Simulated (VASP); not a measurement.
# Settings for LiCl: band structure

LiCl, Fm-3m (no. 225), 2 atoms in the cell. SCAN; PAW potentials Cl, Li_sv (PBE set). VASP 6.6.1.

Wanted: band energies at the path's corners within 0.02 eV; smallest gap over path and mesh within 0.01 eV.

What the run is for: bands; Accuracy asked: standard; Route: KPOINTS_OPT.

Band energies at the path's corners: counted from the valence top.

POSCAR:
```
LiCl
1.0
    0.0000000000      2.5647700000      2.5647700000
    2.5647700000      0.0000000000      2.5647700000
    2.5647700000      2.5647700000      0.0000000000
Cl Li
1 1
Direct
    0.5000000000      0.5000000000      0.5000000000
    0.0000000000      0.0000000000      0.0000000000
```

The series start from Plane-wave cutoff (eV): 580; k-point mesh: 6 × 6 × 6; k points a path segment: 12; Electronic threshold (eV): 1e-6; Precision mode (PREC): Accurate; Bands in all (NBANDS): 17; Aspherical gradient terms in the spheres (LASPH): yes. Each series keeps the choices made before it, and each single choice may use up half of a tolerance.

## Plane-wave cutoff (eV)

| Plane-wave cutoff (eV) | Band energies at the path's corners, largest deviation (eV) | Smallest gap over path and mesh (eV) | Time (s) |
|---|---|---|---|
| 400 | 0.108 | 7.357 | 65 |
| 500 | 0.020 | 7.287 | 171 |
| 580 | 0.032 | 7.279 | 177 |
| 650 | 0.024 | 7.283 | 228 |
| 800 (reference) | 0.000 | 7.299 | 271 |

Chosen: 800; the next looser run is off by more than half of the tolerance, so convergence isn't shown beyond this value.

## k-point mesh

| k-point mesh | Band energies at the path's corners, largest deviation (eV) | Smallest gap over path and mesh (eV) | Time (s) |
|---|---|---|---|
| 3 × 3 × 3 | 0.068 | 7.255 | 204 |
| 4 × 4 × 4 | 0.032 | 7.277 | 244 |
| 5 × 5 × 5 | 0.026 | 7.281 | 253 |
| 6 × 6 × 6 | 0.004 | 7.299 | 271 |
| 8 × 8 × 8 | 0.020 | 7.284 | 341 |
| 9 × 9 × 9 (reference) | 0.000 | 7.297 | 394 |

Chosen: 9 × 9 × 9; the next looser run is off by more than half of the tolerance, so convergence isn't shown beyond this value.

## Electronic threshold (eV)

| Electronic threshold (eV) | Band energies at the path's corners, largest deviation (eV) | Smallest gap over path and mesh (eV) | Time (s) |
|---|---|---|---|
| 0.001 | 0.015 | 7.292 | 195 |
| 0.0001 | 0.004 | 7.293 | 219 |
| 1e-5 | 0.000 | 7.296 | 257 |
| 1e-6 | 0.000 | 7.298 | 303 |
| 1e-7 (reference) | 0.000 | 7.298 | 302 |

Chosen: 1e-5, the loosest value from which every tighter one stays within half of the tolerance.

Also changed on the way, by series that aren't shown: k points a path segment: 5.

## All choices together

| Input | Band energies at the path's corners, largest deviation (eV) | Smallest gap over path and mesh (eV) | Time (s) |
|---|---|---|---|
| the program's defaults (naive) | 0.039 | 7.268 | 44 |
| chosen settings | 0.002 | 7.296 | 257 |
| reference settings throughout | 0.000 | 7.297 | 733 |

The chosen settings stay within the tolerance of the reference run, but the reference itself isn't shown to be converged in: Plane-wave cutoff (eV), k-point mesh, Bands in all (NBANDS).

## The input

INCAR:
```
SYSTEM = LiCl
METAGGA = SCAN ; ISMEAR = 0
SIGMA = 0.03 ; LWAVE = .FALSE.
LCHARG = .FALSE. ; NBANDS = 17
PREC = Accurate ; LASPH = .TRUE.
LREAL = .FALSE. ; ALGO = Normal
EDIFF = 1E-5 ; NELM = 120
GGA_COMPAT = .FALSE. ; ENCUT = 800
EFERMI = MIDGAP ; LMIXTAU = .TRUE.
```

KPOINTS:
```
Automatic mesh
0
Gamma
  9 9 9
  0 0 0
```

KPOINTS_OPT:
```
path GXWKGLUWLK,UX
5
line-mode
reciprocal
 0.0000000000  0.0000000000  0.0000000000  G
 0.5000000000  0.0000000000  0.5000000000  X

 0.5000000000  0.0000000000  0.5000000000  X
 0.5000000000  0.2500000000  0.7500000000  W

 0.5000000000  0.2500000000  0.7500000000  W
 0.3750000000  0.3750000000  0.7500000000  K

 0.3750000000  0.3750000000  0.7500000000  K
 0.0000000000  0.0000000000  0.0000000000  G

 0.0000000000  0.0000000000  0.0000000000  G
 0.5000000000  0.5000000000  0.5000000000  L

 0.5000000000  0.5000000000  0.5000000000  L
 0.6250000000  0.2500000000  0.6250000000  U

 0.6250000000  0.2500000000  0.6250000000  U
 0.5000000000  0.2500000000  0.7500000000  W

 0.5000000000  0.2500000000  0.7500000000  W
 0.5000000000  0.5000000000  0.5000000000  L

 0.5000000000  0.5000000000  0.5000000000  L
 0.3750000000  0.3750000000  0.7500000000  K

 0.6250000000  0.2500000000  0.6250000000  U
 0.5000000000  0.0000000000  0.5000000000  X
```

Commands:
```
cat potpaw_PBE.64/Cl/POTCAR potpaw_PBE.64/Li_sv/POTCAR > POTCAR
mpirun -np 1 vasp_std > vasp.out
```

Limits: SCAN gaps are mostly well below measured ones.

The chosen input took VASP 6.6.1 257 s on 1 core (Intel Xeon Platinum 8259CL @ 2.50GHz (Skylake/Cascade Lake)), a shared host.

## An input that fails: fixed density asked without a density file (and a path of k points in place of the mesh)

VASP's message: ERROR: charge density could not be read from file CHGCAR for ICHARG>10.

Changes against the starting input:
```
- NELM = 120
+ NELM = 53
+ ICHARG = 11
```
